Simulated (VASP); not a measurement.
# LaBi (Fm-3m) in VASP: notebook

One crystal, LaBi, is run at these levels: PBEsol; tasks: single point.

All numbers are computed with VASP 6.6.1; they aren't measurements. Logs are shortened: lines on timing, memory, paths and dates and some standing lists are left out, and cuts for length are marked.

### 1 The crystal as given

Symmetry: Fm-3m, No. 225, cubic system. Conventional cell: a = 6.291 Å, b = 6.291 Å, c = 6.291 Å, α = 90.00°, β = 90.00°, γ = 90.00°. La (site symmetry m-3m) has 6 Bi at 3.15 Å as nearest neighbours. Around Bi (site symmetry m-3m) lie 6 La at 3.15 Å.

### 2 Single point, PBEsol

File INCAR:

```
SYSTEM = LaBi
PREC = Accurate
ENCUT = 520
EDIFF = 1E-6
ISMEAR = -1
SIGMA = 0.05
LREAL = .FALSE.
LASPH = .TRUE.
NELM = 100
ALGO = Normal
ISIF = 2
LWAVE = .FALSE.
LCHARG = .FALSE.
GGA = PS
NBANDS = 20
```

File KPOINTS:

```
regular mesh
0
G
  7 7 7
  0 0 0
```

File POSCAR:

```
LaBi
1.0
    0.0000000000      3.1455671362      3.1455671362
    3.1455671362      0.0000000000      3.1455671362
    3.1455671362      3.1455671362      0.0000000000
La Bi
1 1
Direct
    0.0000000000      0.0000000000      0.0000000000
    0.5000000000      0.5000000000      0.5000000000
```

Potentials or basis: VASP PAW PBE potentials, release 64 (La, Bi_d).

Started as:

```bash
$ cat potpaw_PBE.64/La/POTCAR potpaw_PBE.64/Bi_d/POTCAR > POTCAR
$ mpirun -np 1 vasp_std > vasp.out
```

OUTCAR:

```text
SYSTEM = LaBi
   PREC = Accurate
   ENCUT = 520
   EDIFF = 1E-6
   ISMEAR = -1
   LREAL = .FALSE.
   LASPH = .TRUE.
   NELM = 100
   ISIF = 2
   GGA = PS

 ion  position               nearest neighbor table
   1  0.000  0.000  0.000-   2 3.15   2 3.15   2 3.15   2 3.15   2 3.15   2 3.15
   2  0.500  0.500  0.500-   1 3.15   1 3.15   1 3.15   1 3.15   1 3.15   1 3.15

  LATTYP: Found a face centered cubic cell.
 ALAT       =     6.2911342724

  Lattice vectors:

 A1 = (   0.0000000000,   3.1455671362,   3.1455671362)
 A2 = (   3.1455671362,   0.0000000000,   3.1455671362)
 A3 = (   3.1455671362,   3.1455671362,   0.0000000000)

Analysis of symmetry for initial positions (statically):
=====================================================================
 Subroutine PRICEL returns:
 Original cell was already a primitive cell.

 Routine SETGRP: Setting up the symmetry group for a
 face centered cubic supercell.

 Subroutine GETGRP returns: Found 48 space group operations
 (whereof 48 operations were pure point group operations)
 out of a pool of 48 trial point group operations.

The static configuration has the point symmetry O_h .

Analysis of symmetry for dynamics (positions and initial velocities):
=====================================================================
 Subroutine PRICEL returns:
 Original cell was already a primitive cell.

 Routine SETGRP: Setting up the symmetry group for a
 face centered cubic supercell.

 Subroutine GETGRP returns: Found 48 space group operations
 (whereof 48 operations were pure point group operations)
 out of a pool of 48 trial point group operations.

The dynamic configuration has the point symmetry O_h .

 Subroutine INISYM returns: Found 48 space group operations
 (whereof 48 operations are pure point group operations),
 and found     1 'primitive' translations

----------------------------------------------------------------------------------------

                                     Primitive cell

  volume of cell :      62.2482

  direct lattice vectors                    reciprocal lattice vectors
     0.000000000  3.145567136  3.145567136    -0.158953848  0.158953848  0.158953848
     3.145567136  0.000000000  3.145567136     0.158953848 -0.158953848  0.158953848
     3.145567136  3.145567136  0.000000000     0.158953848  0.158953848 -0.158953848

  length of vectors
     4.448503705  4.448503705  4.448503705     0.275316141  0.275316141  0.275316141

  position of ions in fractional coordinates (direct lattice)
     0.000000000  0.000000000  0.000000000
     0.500000000  0.500000000  0.500000000

  ion indices of the primitive-cell ions
   primitive index   ion index
                 1           1
                 2           2

----------------------------------------------------------------------------------------

 KPOINTS: regular mesh

Automatic generation of k-mesh.
 Grid dimensions read from file:
 generate k-points for:    7    7    7

 Generating k-lattice:

  Cartesian coordinates                     Fractional coordinates (reciprocal lattice)
    -0.022707693  0.022707693  0.022707693     0.142857143  0.000000000  0.000000000
     0.022707693 -0.022707693  0.022707693     0.000000000  0.142857143  0.000000000
     0.022707693  0.022707693 -0.022707693     0.000000000  0.000000000  0.142857143

  Length of vectors
     0.039330877  0.039330877  0.039330877

  Shift w.r.t. Gamma in fractional coordinates (k-lattice)
     0.000000000  0.000000000  0.000000000

 Subroutine IBZKPT returns following result:
 ===========================================

 Found     20 irreducible k-points:

 Following reciprocal coordinates:
            Coordinates               Weight
  0.000000  0.000000  0.000000      1.000000
  0.142857  0.000000  0.000000      8.000000
  0.285714  0.000000  0.000000      8.000000
  0.428571  0.000000  0.000000      8.000000
  0.142857  0.142857  0.000000      6.000000
  0.285714  0.142857  0.000000     24.000000
[... 12 lines left out ...]
 -0.428571  0.428571  0.142857     24.000000
 -0.285714  0.428571  0.142857     24.000000
   k-points           NKPTS =     20   k-points in BZ     NKDIM =     20   number of bands    NBANDS=     20
   number of dos      NEDOS =    301   number of ions     NIONS =      2
   total plane-waves  NPLWV =  46656
   dimension x,y,z NGX =    36 NGY =   36 NGZ =   36
   dimension x,y,z NGXF=    72 NGYF=   72 NGZF=   72
   ions per type =               1   1
   NGX,Y,Z   is equivalent  to a cutoff of  13.45, 13.45, 13.45 a.u.
   NGXF,Y,Z  is equivalent  to a cutoff of  26.91, 26.91, 26.91 a.u.
 SYSTEM =  LaBi
   PREC   = accura    normal or accurate (medium, high low for compatibility)
   ISTART =      0    job   : 0-new  1-cont  2-samecut
   ICHARG =      2    charge: 1-file 2-atom 10-const
   ISPIN  =      1    spin polarized calculation?
   LNONCOLLINEAR =      F non collinear calculations
   LSORBIT =      F    spin-orbit coupling
   LASPH  =      T    aspherical Exc in radial PAW
   ENCUT  =  520.0 eV  38.22 Ry    6.18 a.u.   8.27  8.27  8.27*2*pi/ulx,y,z
   NELM   =    100;   NELMIN=  2; NELMDL= -5     # of ELM steps
   EDIFF  = 0.1E-05   stopping-criterion for ELM
   LREAL  =      F    real-space projection
   EDIFFG = 0.1E-04   stopping-criterion for IOM
   NSW    =      0    number of steps for IOM
   IBRION =     -1    ionic relax: 0-MD 1-quasi-New 2-CG
   NFREE  =      0    steps in history (QN), initial steepest desc. (CG)
   ISIF   =      2    stress and relaxation
   ISYM   =      2    0-nonsym 1-usesym 2-fastsym
   POTIM  = 0.5000    time-step for ionic-motion
   TEBEG  =    0.0;   TEEND  =   0.0 temperature during run
   PSTRESS=    0.0 pullay stress
   NELECT =      26.0000    total number of electrons
   NUPDOWN=      -1.0000    fix difference up-down
   EMIN   =  10.00;   EMAX   =-10.00  energy-range for DOS
   EFERMI =   0.00;   METHOD = LEGACY
   ISMEAR =    -1;   SIGMA  =   0.05  broadening in eV -4-tet -1-fermi 0-gaus
   EFERMI_NEDOS =   21; number of points for ismear=-14 and -15
   IALGO  =     38    algorithm
   IMIX   =      4    mixing-type and parameters
     AMIX     =   0.40;   BMIX     =  1.00
     AMIX_MAG =   1.60;   BMIX_MAG =  1.00
  volume/ion in A,a.u.               =      31.12       210.04
  Fermi-wavevector in a.u.,A,eV,Ry     =   1.223743  2.312539 20.375373  1.497548
  Thomas-Fermi vector in A             =   2.358843
   LORBIT       =      0    0 simple, 1 ext, 2 COOP (PROOUT), +10 PAW based schemes
   GGA     = PS    functional components
   LHFCALC =     F    Hartree Fock is set to
   AEXX    =    0.0000 exact exchange contribution
   IVDW    =     0    specifies the selected vdW correction
   LEPSILON=     F    determine dielectric tensor
   LRPA    =     F    only Hartree local field effects (RPA)
 non-spin polarized calculation
  energy-cutoff  :      520.00
  volume of cell :       62.25
 maximum number of plane-waves:      1691
 NGX is ok and might be reduce to    36
   NGX = 17   NGY = 17   NGZ = 17

 number of electron      26.0000000 magnetization

 Free energy of the ion-electron system (eV)
  ---------------------------------------------------
  ext. energy  EPLUGINS =         0.00000000
  ---------------------------------------------------
  free energy    TOTEN  =       -11.58161269 eV

  energy without entropy =      -11.57667938  energy(sigma->0) =      -11.57914603

 E-fermi :   8.0584     XC(G=0): -10.3032

 val. band max:        8.0329286503   @ k =   0.1429   0.1429   0.0000
 cond. band min:       8.0636364551   @ k =   0.2857   0.2857   0.0000
 fundamental gap:      0.0307078048
 Fermi energy:         8.0584029481

 k-point     1 :       0.0000    0.0000    0.0000
  band No.  band energies     occupation
      1     -24.1776      2.00000
      2     -13.6545      2.00000
      3     -13.6545      2.00000
      4     -13.5804      2.00000
      5     -13.5804      2.00000
      6     -13.5804      2.00000
[... 12 lines left out ...]
     19      10.3697      0.00000
     20      10.8415      0.00000

 k-point     2 :       0.1429    0.0000    0.0000
  band No.  band energies     occupation
      1     -24.1712      2.00000
      2     -13.6610      2.00000
      3     -13.6610      2.00000
      4     -13.5804      2.00000
      5     -13.5784      2.00000
      6     -13.5784      2.00000
[... 12 lines left out ...]
     19      10.6084      0.00000
     20      10.8489      0.00000

 k-point     3 :       0.2857    0.0000    0.0000
  band No.  band energies     occupation
      1     -24.1567      2.00000
      2     -13.6759      2.00000
      3     -13.6759      2.00000
      4     -13.5808      2.00000
      5     -13.5736      2.00000
      6     -13.5736      2.00000
[... 12 lines left out ...]
     19      10.7278      0.00000
     20      10.8522      0.00000

 k-point     4 :       0.4286    0.0000    0.0000
  band No.  band energies     occupation
      1     -24.1451      2.00000
      2     -13.6881      2.00000
      3     -13.6881      2.00000
      4     -13.5813      2.00000
      5     -13.5694      2.00000
      6     -13.5694      2.00000
[... 12 lines left out ...]
     19      10.8030      0.00000
     20      10.8582      0.00000

 k-point     5 :       0.1429    0.1429    0.0000
  band No.  band energies     occupation
      1     -24.1693      2.00000
      2     -13.6688      2.00000
      3     -13.6528      2.00000
      4     -13.5817      2.00000
      5     -13.5771      2.00000
      6     -13.5771      2.00000
[... 12 lines left out ...]
     19      10.6030      0.00000
     20      10.8824      0.00000
[... 261 lines left out ...]
      6     -13.5688      2.00000
[... 12 lines left out ...]
     19      10.7584      0.00000
     20      10.8542      0.00000

 k-point    18 :      -0.4286    0.2857    0.1429
  band No.  band energies     occupation
      1     -24.1414      2.00000
      2     -13.6790      2.00000
      3     -13.6548      2.00000
      4     -13.5779      2.00000
      5     -13.5713      2.00000
      6     -13.5649      2.00000
[... 12 lines left out ...]
     19      10.7935      0.00000
     20      10.8187      0.00000

 k-point    19 :      -0.4286    0.4286    0.1429
  band No.  band energies     occupation
      1     -24.1403      2.00000
      2     -13.6626      2.00000
      3     -13.6361      2.00000
      4     -13.5829      2.00000
      5     -13.5664      2.00000
      6     -13.5611      2.00000
[... 12 lines left out ...]
     19      10.7934      0.00000
     20      10.8724      0.00000

 k-point    20 :      -0.2857    0.4286    0.1429
  band No.  band energies     occupation
      1     -24.1388      2.00000
      2     -13.6732      2.00000
      3     -13.6357      2.00000
      4     -13.5773      2.00000
      5     -13.5718      2.00000
      6     -13.5611      2.00000
[... 12 lines left out ...]
     19      10.7970      0.00000
     20      10.8123      0.00000

------------------------ aborting loop because EDIFF is reached ----------------------------------------

  FORCE on cell =-STRESS in cart. coord.  units (eV):
  Direction    XX          YY          ZZ          XY          YZ          ZX
  --------------------------------------------------------------------------------------
  -------------------------------------------------------------------------------------
  Total        3.2819243      3.2819243      3.2819243      0.0000000      0.0000000     -0.0000000
  in kB       84.4719014     84.4719014     84.4719014      0.0000000      0.0000000     -0.0000000
  external PRESSURE =      84.4719014 kB  Pullay stress =       0.0000000 kB

 VOLUME and BASIS-vectors are now :
 -----------------------------------------------------------------------------
  energy-cutoff  :      520.00
  volume of cell :       62.25
      direct lattice vectors                 reciprocal lattice vectors
     0.000000000  3.145567136  3.145567136    -0.158953848  0.158953848  0.158953848
     3.145567136  0.000000000  3.145567136     0.158953848 -0.158953848  0.158953848
     3.145567136  3.145567136  0.000000000     0.158953848  0.158953848 -0.158953848

 POSITION                                       TOTAL-FORCE (eV/Angst)
 -----------------------------------------------------------------------------------
      0.00000      0.00000      0.00000        -0.000000     -0.000000      0.000000
      3.14557      3.14557      3.14557         0.000000      0.000000     -0.000000
 -----------------------------------------------------------------------------------
    total drift:                                0.000000      0.000000      0.000000

  FREE ENERGIE OF THE ION-ELECTRON SYSTEM (eV)
  ---------------------------------------------------
  free  energy   TOTEN  =       -11.5816126861 eV

  energy  without entropy=      -11.5766793765  energy(sigma->0) =      -11.57914603
```

Wall time 24 s (1 thread of Intel Xeon Platinum 8488C (Sapphire Rapids), shared host); peak memory 0.21 GiB.

What came out:

* Free energy: -11.5816 eV
* Pressure: 8.4 GPa
* Band gap on the k mesh: none (metal or under the smearing width)

Caveat: the PAW data sets were made with another functional, which shifts forces and pressure a little; spin-orbit coupling is left out, which moves the levels of the heavy elements.

### 3 Single point, PBEsol

This run uses another cell than the first one, of 32.54 Å³/atom, 1.045 times its volume.

File INCAR:

```
PREC = Accurate
ENCUT = 520
EDIFF = 1E-6
ISMEAR = -1
SIGMA = 0.05
LREAL = False
LASPH = True
NELM = 100
ALGO = Normal
ISIF = 2
LWAVE = False
LCHARG = True
GGA = PS
LELF = True
LVHAR = True
NBANDS = 20
```

File KPOINTS:

```
Automatic mesh
0
Gamma
  7 7 7
```

File POSCAR:

```
LaBi
1.0
    0.0000000000      3.1925228221      3.1925228221
    3.1925228221      0.0000000000      3.1925228221
    3.1925228221      3.1925228221      0.0000000000
La Bi
1 1
Direct
    0.0000000000      0.0000000000      0.0000000000
    0.5000000000      0.5000000000      0.5000000000
```

Potentials or basis: VASP PAW PBE potentials, release 64 (La, Bi_d).

Started as:

```bash
$ cat potpaw_PBE.64/La/POTCAR potpaw_PBE.64/Bi_d/POTCAR > POTCAR
$ mpirun -np 1 vasp_std > vasp.out
```

OUTCAR:

```text
PREC = Accurate
   ENCUT = 520
   EDIFF = 1E-6
   ISMEAR = -1
   LREAL = False
   LASPH = True
   NELM = 100
   ISIF = 2
   GGA = PS

 ion  position               nearest neighbor table
   1  0.000  0.000  0.000-   2 3.19   2 3.19   2 3.19   2 3.19   2 3.19   2 3.19
   2  0.500  0.500  0.500-   1 3.19   1 3.19   1 3.19   1 3.19   1 3.19   1 3.19

  LATTYP: Found a face centered cubic cell.
 ALAT       =     6.3850456442

  Lattice vectors:

[... 640 lines left out ...]

------------------------ aborting loop because EDIFF is reached ----------------------------------------

  FORCE on cell =-STRESS in cart. coord.  units (eV):
  Direction    XX          YY          ZZ          XY          YZ          ZX
  --------------------------------------------------------------------------------------
  -------------------------------------------------------------------------------------
  Total        2.0008537      2.0008537      2.0008537     -0.0000000     -0.0000000     -0.0000000
  in kB       49.2599414     49.2599414     49.2599414     -0.0000000     -0.0000000     -0.0000000
  external PRESSURE =      49.2599414 kB  Pullay stress =       0.0000000 kB

 VOLUME and BASIS-vectors are now :
 -----------------------------------------------------------------------------
  energy-cutoff  :      520.00
  volume of cell :       65.08
      direct lattice vectors                 reciprocal lattice vectors
     0.000000000  3.192522822  3.192522822    -0.156615952  0.156615952  0.156615952
     3.192522822  0.000000000  3.192522822     0.156615952 -0.156615952  0.156615952
     3.192522822  3.192522822  0.000000000     0.156615952  0.156615952 -0.156615952

 POSITION                                       TOTAL-FORCE (eV/Angst)
 -----------------------------------------------------------------------------------
      0.00000      0.00000      0.00000         0.000000     -0.000000      0.000000
      3.19252      3.19252      3.19252        -0.000000      0.000000     -0.000000
 -----------------------------------------------------------------------------------
    total drift:                                0.000000      0.000000      0.000000

  FREE ENERGIE OF THE ION-ELECTRON SYSTEM (eV)
  ---------------------------------------------------
  free  energy   TOTEN  =       -11.6995977831 eV

  energy  without entropy=      -11.6957944002  energy(sigma->0) =      -11.69769609
```

OSZICAR:

```text
N       E                     dE             d eps       ncg     rms          rms(c)
DAV:   1     0.268228248645E+03    0.26823E+03   -0.11331E+04   808   0.187E+03
DAV:   2     0.206671468435E+02   -0.24756E+03   -0.23661E+03   956   0.355E+02
DAV:   3    -0.954087088652E+01   -0.30208E+02   -0.29485E+02  1008   0.160E+02
DAV:   4    -0.117197719007E+02   -0.21789E+01   -0.21302E+01  1488   0.361E+01
DAV:   5    -0.117840934088E+02   -0.64322E-01   -0.64285E-01  1232   0.517E+00    0.305E+00
DAV:   6    -0.117241953969E+02    0.59898E-01   -0.10578E-01  1580   0.308E+00    0.176E+00
DAV:   7    -0.116971258427E+02    0.27070E-01   -0.64535E-02  1264   0.266E+00    0.342E-01
DAV:   8    -0.116983186372E+02   -0.11928E-02   -0.45934E-03  1432   0.472E-01    0.185E-01
DAV:   9    -0.116992077750E+02   -0.88914E-03   -0.31217E-03  1240   0.344E-01    0.626E-02
DAV:  10    -0.116994270986E+02   -0.21932E-03   -0.65490E-04  1568   0.126E-01    0.500E-02
DAV:  11    -0.116995769108E+02   -0.14981E-03   -0.67276E-04  1032   0.132E-01    0.110E-02
DAV:  12    -0.116995954717E+02   -0.18561E-04   -0.14184E-04  1584   0.510E-02    0.814E-03
DAV:  13    -0.116995972006E+02   -0.17289E-05   -0.76434E-06  1216   0.158E-02    0.297E-03
DAV:  14    -0.116995977831E+02   -0.58253E-06   -0.60970E-06  1344   0.116E-02
   1 F= -.11699598E+02 E0= -.11697696E+02  d E =-.380338E-02
```

It took 22 s on 1 thread of Intel Xeon Platinum 8488C (Sapphire Rapids), shared host; peak memory 0.22 GiB.

Results:

* Free energy: -11.6996 eV
* Pressure: 4.9 GPa
* Band gap on the k mesh: none (metal or under the smearing width)

Caveat: the PAW data sets were made with another functional, which shifts forces and pressure a little; spin-orbit coupling is left out, which moves the levels of the heavy elements.

### 4 Single point, PBEsol

This run uses another cell than the first one, of 33.95 Å³/atom, 1.091 times its volume.

File INCAR:

```
PREC = Accurate ; ENCUT = 520
EDIFF = 1E-7 ; ISMEAR = -1
SIGMA = 0.05 ; LREAL = F
LASPH = T ; NELM = 60
ALGO = Normal ; ISIF = 2
LWAVE = F ; LCHARG = F
GGA = PS ; NBANDS = 20
```

KPOINTS is that of step 3.

File POSCAR:

```
LaBi
1.0
    0.0000000000      3.2381364536      3.2381364536
    3.2381364536      0.0000000000      3.2381364536
    3.2381364536      3.2381364536      0.0000000000
La Bi
1 1
Direct
    0.0000000000      0.0000000000      0.0000000000
    0.5000000000      0.5000000000      0.5000000000
```

Started as:

```bash
$ cat potpaw_PBE.64/La/POTCAR potpaw_PBE.64/Bi_d/POTCAR > POTCAR
$ mpirun -np 1 vasp_std > vasp.out
```

Wall time 25 s (1 thread of Intel Xeon Platinum 8488C (Sapphire Rapids), shared host); peak memory 0.22 GiB.

The run converged. Its results:

| Item | Value |
| --- | --- |
| Free energy | -11.7613 eV |
| Pressure | 2.1 GPa |
| Band gap on the k mesh | none (metal or under the smearing width) |

Levels at points of the mesh, in eV from the Fermi level:
```csv
k point,band 10,band 11,band 12,band 13,band 14,band 15,band 16,band 17
"(0.00, 0.00, 0.00)",-10.56,0.35,0.35,0.35,1.26,1.26,1.26,1.99
```

Caveat: the PAW data sets were made with another functional, which shifts forces and pressure a little; spin-orbit coupling is left out, which moves the levels of the heavy elements.

### 5 Summary

| cell | gap on the mesh (eV) | pressure (GPa) |
| --- | --- | --- |
| Fm-3m, 31.12 Å³/atom | none | 8.4 |
| Fm-3m, 32.54 Å³/atom | none | 4.9 |
| Fm-3m, 33.95 Å³/atom | none | 2.1 |

Alike in all rows: task single point; level PBEsol; potentials or basis VASP PAW PBE potentials, release 64 (La, Bi_d); no spin polarisation; k mesh 7 × 7 × 7; cutoff (eV) 520; smearing fermi-dirac 0.05 eV.

Every run on the cell as given and a fine mesh finds a metal.

Caveats: the PAW data sets were made with another functional, which shifts forces and pressure a little; spin-orbit coupling is left out, which moves the levels of the heavy elements.

Absolute energies hang on the potentials; compare differences alone.
